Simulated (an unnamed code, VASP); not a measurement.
# Cross-check of ZrSe2 between VASP and the unnamed code

One calculation is typed for both programs; each brings its own data sets. How far apart do they land? The cell is taken from a series of runs on this material, whose earlier steps may have relaxed, scaled, displaced or heated it; both programs get it as it stands.

Calculated with the unnamed code; plane waves, with VASP 6.6.1 beside it; LDA.

## 1. Set-up

Symmetry: P-3m1, No. 164, trigonal system. Conventional cell: a = 3.694 Å, b = 3.694 Å, c = 5.947 Å, α = 90.00°, β = 90.00°, γ = 120.00°. Zr has 6 Se at 2.66 Å nearest. Se has 3 Zr at 2.66 Å nearest. Farther neighbours and most contacts between anions are not listed.

## 2. VASP: relaxation of cell and atoms, LDA

The relaxed volume is the usual yardstick between codes: in a stiff, nearly cubic crystal its relative difference is about their pressure difference at one cell divided by the bulk modulus.

Lines of VASP's logs that name or quote its potential files are left out.

File INCAR:

```
SYSTEM = ZrSe2
PREC = Accurate
ENCUT = 500
EDIFF = 1E-07
NELM = 120
ISMEAR = 0
SIGMA = 0.1
LREAL = .FALSE.
ALGO = Normal
GGA = CA
NBANDS = 18
LASPH = .TRUE.
LORBIT = 11
LWAVE = .FALSE.
LCHARG = .FALSE.
ISIF = 3
IBRION = 2
NSW = 80
EDIFFG = -0.005
GGA_COMPAT = .FALSE.
NELMIN = 4
KPAR = 2
```

File POSCAR:

```
ZrSe2
1.0
    3.6943100000      0.0000000000      0.0000000000
   -1.8471550000      3.1993670000      0.0000000000
    0.0000000000      0.0000000000      5.9466540000
Zr Se
1 2
Direct
    0.0000000000      0.0000000000      0.0000000000
    0.3333332812      0.6666665625      0.2666111060
    0.6666667188      0.3333334375      0.7333888940
```

File KPOINTS:

```
Automatic mesh
0
Gamma
9 9 4
0 0 0
```

PAW data sets: Zr_sv and Se (LDA family, release 64).

The run is started by

```
mpirun -np 2 vasp_std
```

Numbers of over 12 decimals in the logs are rounded to 6 here.

The program printed:

```text
[banner, memory and clock lines left out]
running    2 mpi-ranks, on    1 nodes
 distrk:  each k-point on    1 cores,    2 groups
 distr:  one band on    1 cores,    1 groups

 POSCAR found type information on POSCAR ZrSe
 POSCAR found :  2 types and       3 ions
 LDA part: xc-table for (Slater(with rela. corr.)+CA(PZ))
 , standard interpolation
 POSCAR, INCAR and KPOINTS ok, starting setup
 FFT: planning ... GRIDC
 FFT: planning ... GRID_SOFT
 FFT: planning ... GRID
 WAVECAR not read
 entering main loop
       N       E                     dE             d eps       ncg     rms          rms(c)
DAV:   1     0.162805881471E+03    0.16281E+03   -0.11554E+04  1548   0.119E+03
DAV:   2    -0.135743613134E+02   -0.17638E+03   -0.17297E+03  1988   0.281E+02
DAV:   3    -0.228771889451E+02   -0.93028E+01   -0.92505E+01  2466   0.579E+01
DAV:   4    -0.231195987381E+02   -0.24241E+00   -0.24215E+00  2152   0.788E+00
DAV:   5    -0.231247126076E+02   -0.51139E-02   -0.51118E-02  2350   0.964E-01    0.145E+01
DAV:   6    -0.217559300968E+02    0.13688E+01   -0.51912E+00  1754   0.123E+01    0.598E+00
DAV:   7    -0.216693472522E+02    0.86583E-01   -0.49455E-01  1792   0.386E+00    0.294E+00
DAV:   8    -0.216570938218E+02    0.12253E-01   -0.10215E-01  2072   0.176E+00    0.503E-01
DAV:   9    -0.216559626684E+02    0.11312E-02   -0.13892E-02  1780   0.859E-01    0.240E-01
DAV:  10    -0.216559245855E+02    0.38083E-04   -0.21624E-03  2146   0.278E-01    0.101E-01
DAV:  11    -0.216558561033E+02    0.68482E-04   -0.31889E-04  1764   0.969E-02    0.261E-02
DAV:  12    -0.216558567969E+02   -0.69365E-06   -0.14836E-05  2290   0.278E-02    0.688E-03
DAV:  13    -0.216558565232E+02    0.27376E-06   -0.20051E-06  1814   0.825E-03    0.313E-03
DAV:  14    -0.216558565401E+02   -0.16960E-07   -0.20735E-07  1476   0.297E-03
   1 F= -.21655857E+02 E0= -.21654528E+02  d E =-.216559E+02
[...]
2 F= -.21655837E+02 E0= -.21654518E+02  d E =0.197056E-04
[...]
3 F= -.21655897E+02 E0= -.21654572E+02  d E =-.405129E-04
[...]
4 F= -.21655897E+02 E0= -.21654572E+02  d E =-.404985E-04
 curvature:  -0.22 expect dE=-0.106E-05 dE for cont linesearch -0.183E-09
 trial: gam= 0.02407 g(F)=  0.312E-06 g(S)=  0.444E-05 ort = 0.386E-06 (trialstep = 0.888E+00)
 search vector abs. value=  0.487E-05
 bond charge predicted
       N       E                     dE             d eps       ncg     rms          rms(c)
DAV:   1    -0.216559079730E+02   -0.10934E-04   -0.39939E-04  1560   0.142E-01    0.143E-02
DAV:   2    -0.216559019013E+02    0.60717E-05   -0.32574E-05  1792   0.345E-02    0.745E-03
DAV:   3    -0.216559008386E+02    0.10627E-05   -0.26368E-06  1902   0.909E-03    0.353E-03
DAV:   4    -0.216559005065E+02    0.33209E-06   -0.98999E-07  1898   0.644E-03    0.980E-04
DAV:   5    -0.216559005059E+02    0.60459E-09   -0.79186E-08   978   0.175E-03
   5 F= -.21655901E+02 E0= -.21654577E+02  d E =-.346725E-05
 trial-energy change:   -0.000003  1 .order   -0.000003   -0.000004   -0.000003
 step:   2.4934(harm=  2.4934)  dis= 0.00027  next Energy=   -21.655903 (dE=-0.593E-05)
 reached required accuracy - stopping structural energy minimisation
```

Hardware: 2 MPI ranks of Intel Xeon Platinum 8375C at 2.90GHz (Ice Lake), shared host.

OUTCAR, selected parts (step 2):

```text
ion  position               nearest neighbor table
   1  0.000  0.000  0.000-   2 2.66   3 2.66   3 2.66   2 2.66   3 2.66   2 2.66
   2  0.333  0.667  0.267-   1 2.66   1 2.66   1 2.66
   3  0.667  0.333  0.733-   1 2.66   1 2.66   1 2.66

  LATTYP: Found a hexagonal cell.
 ALAT       =     3.6943100000
 C/A-ratio  =     1.6096792094

 Subroutine GETGRP returns: Found 12 space group operations
 (whereof 12 operations were pure point group operations)

The static configuration has the point symmetry D_3d.

 Found     43 irreducible k-points:

   k-points           NKPTS =     43   k-points in BZ     NKDIM =     43   number of bands    NBANDS=     18

   dimension x,y,z NGX =    28 NGY =   28 NGZ =   48
   dimension x,y,z NGXF=    56 NGYF=   56 NGZF=   96

   ENCUT  =  500.0 eV  36.75 Ry    6.06 a.u.   6.74  6.74 10.84*2*pi/ulx,y,z

   NELECT =      24.0000    total number of electrons

 k-points in reciprocal lattice and weights: Automatic mesh
   0.00000000  0.00000000  0.00000000       0.003
   0.11111111 -0.00000000  0.00000000       0.019
   0.22222222 -0.00000000  0.00000000       0.019
   0.33333333 -0.00000000  0.00000000       0.019
   0.44444444 -0.00000000  0.00000000       0.019
   0.11111111  0.11111111  0.00000000       0.019
   0.22222222  0.11111111  0.00000000       0.037
   0.33333333  0.11111111  0.00000000       0.037
   0.44444444  0.11111111  0.00000000       0.019
[...]
0.33333333  0.22222222  0.50000000       0.037
   0.33333333  0.33333333  0.50000000       0.006

 average (electrostatic) potential at core
       1 -78.6914       2 -58.6639       3 -58.6639

 E-fermi :   5.3062

 k-point     1 :       0.0000    0.0000    0.0000
  band No.  band energies     occupation
    ...
      7      -0.0354      2.00000
      8       2.5112      2.00000
      9       2.5112      2.00000
     10       5.2802      1.28606
     11       5.2802      1.28605
     12       5.4113      0.13706
     13       6.2434      0.00000
     14       6.2434      0.00000
     15       6.5028      0.00000
     16       9.3787      0.00000
    ...

 k-point     2 :       0.1111   -0.0000    0.0000
  band No.  band energies     occupation
    ...
      8       2.3232      2.00000
      9       2.5778      2.00000
     10       4.2160      2.00000
     11       4.7938      2.00000
     12       5.2700      1.39134
     13       6.2449      0.00000
     14       6.7113      0.00000
     15       6.7766      0.00000
     16       9.1205      0.00000
     17       9.4030      0.00000
    ...

 k-point     3 :       0.2222   -0.0000    0.0000
  band No.  band energies     occupation
    ...
      8       1.9849      2.00000
      9       2.6555      2.00000
     10       2.7116      2.00000
     11       4.1871      2.00000
     12       4.6070      2.00000
     13       5.9619      0.00000
     14       7.2351      0.00000
     15       7.2589      0.00000
     16       9.5515      0.00000
     17       9.6640      0.00000
    ...

  Total        0.0018088      0.0018088     -0.0095260     -0.0000000      0.0000000      0.0000000
  in kB        0.0411863      0.0411863     -0.2169062     -0.0000000      0.0000000      0.0000000
  external PRESSURE =      -0.0448445 kB  Pullay stress =       0.0000000 kB

  energy-cutoff  :      500.00
  volume of cell :       70.36
      direct lattice vectors                 reciprocal lattice vectors
     3.696192500 -0.000000000  0.000000000     0.270548679  0.156201319  0.000000000
    -1.848096250  3.200997294  0.000000000     0.000000000  0.312402638  0.000000000
     0.000000000  0.000000000  5.947171002     0.000000000  0.000000000  0.168147174

 POSITION                                       TOTAL-FORCE (eV/Angst)
 -----------------------------------------------------------------------------------
      0.00000      0.00000      5.94717         0.000000      0.000000      0.000000
     -0.00000      2.13400      1.58608        -0.000000      0.000000      0.002321
      1.84810      1.06700      4.36109         0.000000      0.000000     -0.002321
 -----------------------------------------------------------------------------------
    total drift:                               -0.000000     -0.000000      0.000000

  FREE ENERGIE OF THE ION-ELECTRON SYSTEM (eV)
  ---------------------------------------------------
  free  energy   TOTEN  =       -21.6559005059 eV

  energy  without entropy=      -21.6532533885  energy(sigma->0) =      -21.65457695

 reached required accuracy - stopping structural energy minimisation

 total charge
# of ion       s       p       d       tot
------------------------------------------
    1        2.176   6.013   1.545   9.734
    2        1.469   2.398   0.034   3.901
    3        1.469   2.398   0.034   3.901
--------------------------------------------------
tot          5.114  10.810   1.613  17.536

[... 3 further parts left out ...]
```

CONTCAR:

```
ZrSe2
   1.00000000000000
     3.6961925003710752   -0.0000000000000000    0.0000000000000000
    -1.8480962501855376    3.2009972941997353    0.0000000000000000
     0.0000000000000000    0.0000000000000000    5.9471710016348203
  Zr              Se
     1     2
Direct
     0.0000000000000000    0.0000000000000000    1.0000000000000000
     0.3333332811999981    0.6666665624999979    0.2666948403795638
     0.6666667188000019    0.3333334375000021    0.7333051596204362
```

## 3. The unnamed code: relaxation of cell and atoms, LDA

The unnamed code runs on its default PAW (the set named soft_2) files.

The same cell, functional (in two slightly different forms), mesh and smearing now go to the unnamed code.

File input.yaml:

```yaml
crystal:
  lattice:
    - [3.6943103005, 0.0, 0.0]
    - [-1.8471551502, 3.1993665697, 0.0]
    - [0.0, 0.0, 5.9466536315]
  atoms:
    - { symbol: Zr, position: [0.0, 0.0, 0.0] }
    - { symbol: Se, position: [0.3333333333, 0.6666666667, 0.2666110632] }
    - { symbol: Se, position: [0.6666666667, 0.3333333333, 0.7333889368] }
kpoints:
  mp_grid: { grid: [9, 9, 4] }
hamiltonian:
  xc: lda
scf:
  occupations: { method: gaussian, width: 0.1 }
output:
  forces: true
  stress: true
  eigenvalues: true
basis:
  ecutwfc: 260.0
relax:
  adjacent_minimum: "off"
  f_tol: 0.005
  max_steps: 80
  cell: { stress_tol: 0.05 }
```

The run is started by

```
dft run input.yaml --threads 8 --pin off --max-ram 14336MiB --backend cpu --events-out ev --progress --plain --runs-dir out
```

The program printed:

```text
Warning: basis.ecutwfc = 260 eV is below the records' recommended 420 eV, and the density's cutoff is lower with it unless basis.ecutrho_ratio is high enough to keep the records' density cutoff: compare with a run at a higher cutoff
Engine: dft, x86_64-unknown-linux-gnu
Pseudopotentials: kind: paw
Pseudopotential: Zr, paw, valence charge 12, recommended cutoff 420 eV (normal), Zr.paw
Pseudopotential: Se, paw, valence charge 16, recommended cutoff 420 eV (normal), Se.paw
Functional definition: SPW92
  exchange = slater_x
  correlation = pw_c
Crystal: 3 atoms, lattice volume = 70.286 Å³
Basis set: ecut = 260 eV, 687 PW (Γ)
Bands: 27, of which v1, the nominal top of the filled ones, is band 22 counted from 1 (21 counted from 0)
Symmetry: 12 space group operations
Space group: P-3m1 (ITA 164), of the structure as read, at distance tolerance 4.1e-5 Å
k-points: 43 of 324
Non-local potential: Zr, projectors of the file, l = 0: 3, l = 1: 2, l = 2: 2, l = 3: 2
Non-local potential: Se, projectors of the file, l = 0: 2, l = 1: 2, l = 2: 3, l = 3: 1
PAW form: soft (Blöchl's): semilocal exchange-correlation on the pseudo side does not see the compensation charge
PAW frozen core: Zr, regenerated for the run's functional, and the local potential with it (the file was generated under x = pbe(κ = 0.804, μ = 0.219515), c = pbe(β = 0.066725))
PAW frozen core: Se, regenerated for the run's functional, and the local potential with it (the file was generated under x = pbe(κ = 0.804, μ = 0.219515), c = pbe(β = 0.066725))
PAW one-centre angular grid: Zr, 590 points (default); XC on 64 Gauss nodes
PAW one-centre angular grid: Se, 590 points (default); XC on 64 Gauss nodes
Initial density: superposition of atomic densities (neutral atoms: chi_scale 0, normalization atom), corrected by the library's trained network
Initial wavefunctions: pseudopotential atomic-orbital guess
Functional: x = slater, c = lda
SCF iter   1: F=—  HF=-14847.487938 eV  |F-HF|=—  |Δ(HF+E_count)|=         —  Δρ=4.59e-3  dr2=7.39e-3  ethr=1.77e-3  ⟨swp⟩=4.7  Hψ=4174  notcnv=0
preconditioner: auto → LDOS  [metal: Δε(μ)=0.041 eV  Ē_g=8.166 eV  σ=0.100 eV  W_gap=0.22  n_scr=22 (ndim 8)  ℏωp=17.7 eV  f_vac=0.027  D(μ)=0.50/eV (n_scr^D=2)  β→1.0]
SCF iter   2: F=—  HF=-14847.454615 eV  |F-HF|=—  |Δ(HF+E_count)|=   3.33e-2  Δρ=3.20e-3  dr2=8.44e-3  ethr=1.68e-5  ⟨swp⟩=2.0  Hψ=2637  notcnv=0  defer=34
SCF iter   3: F=—  HF=-14847.436017 eV  |F-HF|=—  |Δ(HF+E_count)|=   1.86e-2  Δρ=1.24e-3  dr2=1.68e-3  ethr=1.68e-5  ⟨swp⟩=2.0  Hψ=2031  notcnv=0  defer=34
SCF iter   4: F=—  HF=-14847.435322 eV  |F-HF|=—  |Δ(HF+E_count)|=   6.95e-4  Δρ=2.78e-4  dr2=1.48e-4  ethr=3.82e-6  ⟨swp⟩=3.0  Hψ=2023  notcnv=0  defer=34
SCF iter   5: F=—  HF=-14847.435294 eV  |F-HF|=—  |Δ(HF+E_count)|=   2.79e-5  Δρ=1.17e-4  dr2=3.17e-5  ethr=3.36e-7  ⟨swp⟩=2.0  Hψ=1391  notcnv=0  defer=34
SCF iter   6: F=—  HF=-14847.435291 eV  |F-HF|=—  |Δ(HF+E_count)|=   3.21e-6  Δρ=2.96e-5  dr2=8.99e-7  ethr=7.21e-8  ⟨swp⟩=2.0  Hψ=1384  notcnv=0  defer=33
SCF iter   7: F=-14847.435290 eV  HF=-14847.435290 eV  |F-HF|=1.69e-8  |Δ(HF+E_count)|=   1.63e-7  Δρ=5.74e-6  dr2=2.59e-8  ethr=2.27e-10  ⟨swp⟩=5.3  Hψ=4231  notcnv=0
SCF 1 converged in 7 iterations: F = -14847.435290 eV  dr2 = 2.59e-8
  greatest PAW one-centre occupation: 1.006 electrons in one spin orbital (limit 2), on the Zr atom at site 0 (counted from 0), in its partial waves of l = 0
relax step   1: F+E_penalty+E_count = -14847.43529042 eV  Δ(F+E_penalty+E_count) = +0.000e0 eV  max|allowed force component| = 1.811e-2 eV/Å  Δτ_max = 0.0000 Å  P = -0.072 GPa  Ω = 70.286 Å³  (7 SCF iters, dr2 threshold 1.00e-7 eV, accepted)
[...]
relax step   5: F+E_penalty+E_count = -14847.43560186 eV  Δ(F+E_penalty+E_count) = +2.373e-3 eV  max|allowed force component| = 8.325e-5 eV/Å  Δτ_max = 0.0005 Å  P = +0.002 GPa  Ω = 70.283 Å³  energy of the carried Pulay correction = +2.541e-4 eV  (6 SCF iters, accepted)
[...]
relax step   6: F+E_penalty+E_count = -14847.43229524 eV  Δ(F+E_penalty+E_count) = +3.307e-3 eV  max|allowed force component| = 4.281e-4 eV/Å  Δτ_max = 0.0000 Å  P = +0.009 GPa  Ω = 70.283 Å³  stress off target by 5.84e-2 GPa  SCF on the basis re-selected at this cell (its energy is not comparable with the rows above)  (6 SCF iters)
[...]
relax step   7: F+E_penalty+E_count = -14847.43144196 eV  Δ(F+E_penalty+E_count) = +8.533e-4 eV  max|allowed force component| = 6.207e-4 eV/Å  Δτ_max = 0.0003 Å  P = -0.003 GPa  Ω = 70.295 Å³  energy of the carried Pulay correction = -8.602e-4 eV  (4 SCF iters, dr2 threshold 8.51e-9 eV, accepted)
[...]
relax step   8: F+E_penalty+E_count = -14847.43417398 eV  Δ(F+E_penalty+E_count) = -2.732e-3 eV  max|allowed force component| = 2.450e-4 eV/Å  Δτ_max = 0.0000 Å  P = +0.001 GPa  Ω = 70.295 Å³  stress off target by 2.37e-2 GPa  SCF on the basis re-selected at this cell (its energy is not comparable with the rows above)  (6 SCF iters)
basis re-selected at this cell: Δ(F+E_penalty+E_count) = -2.732e-3 eV, ΔP = +0.004 GPa vs the last step (what re-selecting the basis moved, of the pressure what is left beyond the Pulay correction that the steps carried, after the strain that the cell walked since its last selection, with what the two solves' SCF thresholds leave and, on support functions, any second-order correction that the steps lacked; it is no m [...]
SCF converged after 6 iterations
Free energy (F): -14847.434174 eV
Harris-Foulkes:  -14847.434174 eV  (|F-HF|=5.46e-12)
Internal energy: -14847.431612 eV  (E = F + TS)
E sigma→0 (E₀):  -14847.432893 eV
Entropy (-TS):   -0.002562 eV (-0.854 meV/atom)
Fermi energy:    9.980818 eV
--- Per-component energies (eV) ---
  E_band       = -865.779696
  E_kinetic    = 574.045314
  E_local      = -5514.461190  (includes V_loc(G=0)·N_el)
  E_nonlocal   = -1082.940429
  E_hartree    = 2615.530894
  E_xc         = -369.680465
  E_vxc        = -390.143824  (∫ρ·V_xc dr)
  E_paw        = -6514.831404  (= ΣΔE_a)
  E_vpaw       = 316.674464  (= ΣTr[D̂ρ^β])
  E_aug_tail   = -0.015805  (compensation charges beyond the density's cutoff)
  E_ewald      = -4559.883652
  E_core_change = 4.805125  (= ΣΔE_core)
  E_smearing   = -0.002562  (= −TS)
  E_closure    = 0.000000  (closes the sum)
  Σ components = -14847.434174   (vs F -14847.434174, Δ=0.00e0)
--- Forces (eV/Å), atoms counted from 1 ---
  atom   1  Zr     0.00000000    -0.00000000     0.00000000
  atom   2  Se    -0.00000000    -0.00000000    -0.00024498
  atom   3  Se     0.00000000     0.00000000     0.00024498
  max |Σ_I F_I| component: 4.63e-18 eV/Å
--- Stress (GPa, compression-positive) ---
       -0.010568       0.000000       0.000000
        0.000000      -0.010568       0.000000
        0.000000       0.000000       0.023721
  P = ⅓ Tr σ = 0.0009 GPa (0.009 kbar)
--- Band table (eV; the first three rows and the last of 43) ---
  k-point 0: bands = [... 18 lower, 7.1701, 9.9463, 9.9463, 10.0776, 10.9141, 10.9141, 11.1842, 14.0746, ... 1 higher]
  k-point 1: bands = [... 18 lower, 7.2156, 8.7246, 9.7899, 9.7899, 10.8964, 10.8964, 11.6334, 14.3949, ... 1 higher]
  k-point 2: bands = [... 18 lower, 7.2645, 7.2752, 9.6409, 9.6409, 10.8767, 10.8767, 11.7579, 14.7365, ... 1 higher]
  k-point 42: bands = [... 18 lower, 6.4267, 7.0763, 7.7517, 7.7517, 11.7875, 11.9258, 11.9258, 15.1656, ... 1 higher]
--- Relaxed structure (6 steps of the walk, 4 accepted, 2 SCFs on fresh bases) ---
  F+E_penalty+E_count = -14847.43417398 eV   max|allowed force component| = 2.450e-4 eV/Å   (the final SCF, on the basis selected at the relaxed cell)
  cell:  # Å, volume = 70.2945 Å³
    - [3.695242, -2.8874771431587657e-11, 0]
    - [-1.847621, 3.200174, 0]
    - [0, 0, 5.944360]
  atoms:
    - { symbol: Zr, position: [0, 0, 0] }
    - { symbol: Se, position: [0.333333, 0.666667, 0.266346] }
    - { symbol: Se, position: [0.666667, 0.333333, 0.733654] }
```

The job ended after 5 s (8 threads of Intel Xeon Platinum 8259CL at 2.50GHz (Skylake/Cascade Lake), shared host; peak memory 0.47 GiB).

The column dr2 measures how far the density is from self-consistency, as an energy; F and HF (Harris–Foulkes) agree once it is small.

## 4. Differences

Known differences besides the potentials themselves: the two LDA forms differ slightly; the data sets hold 44 valence electrons in the unnamed code (on its default PAW (the set named soft_2) files) and 24 in VASP; the cutoff is 260 eV in the unnamed code and 500 eV in VASP; VASP's log shows a relativistic correction to its local exchange, the unnamed code's none; the unnamed code adds a Pulay correction to the stress that steers its cell, VASP none; the unnamed code's log warns that its cutoff lies below the recommended one. Total energies have different zeros and are not compared.

Compared:

```
                                         quantity  unnamed  VASP  difference
                                      volume (Å³)   70.29  70.36     -0.10 %
edge a after relaxation, in the typed setting (Å)   3.695  3.696     -0.03 %
edge c after relaxation, in the typed setting (Å)   5.944  5.947     -0.05 %
```

(Part 1 of 2 ends here.)

[Lines on the potential files, build, host, timing and source positions are cut from VASP's logs without a mark.]

[Logs are printed without paths, hosts, clocks, repeated set-up lines and the standing remarks that a program may print on its own settings, such as how far it seeks lower states.]

[Hosts, paths, dates, database ids (printed as entryN), source tags and the programs' standing remarks are cut or masked in the printed files.]

[VASP runs that did not converge can be left out without a line of their own.]
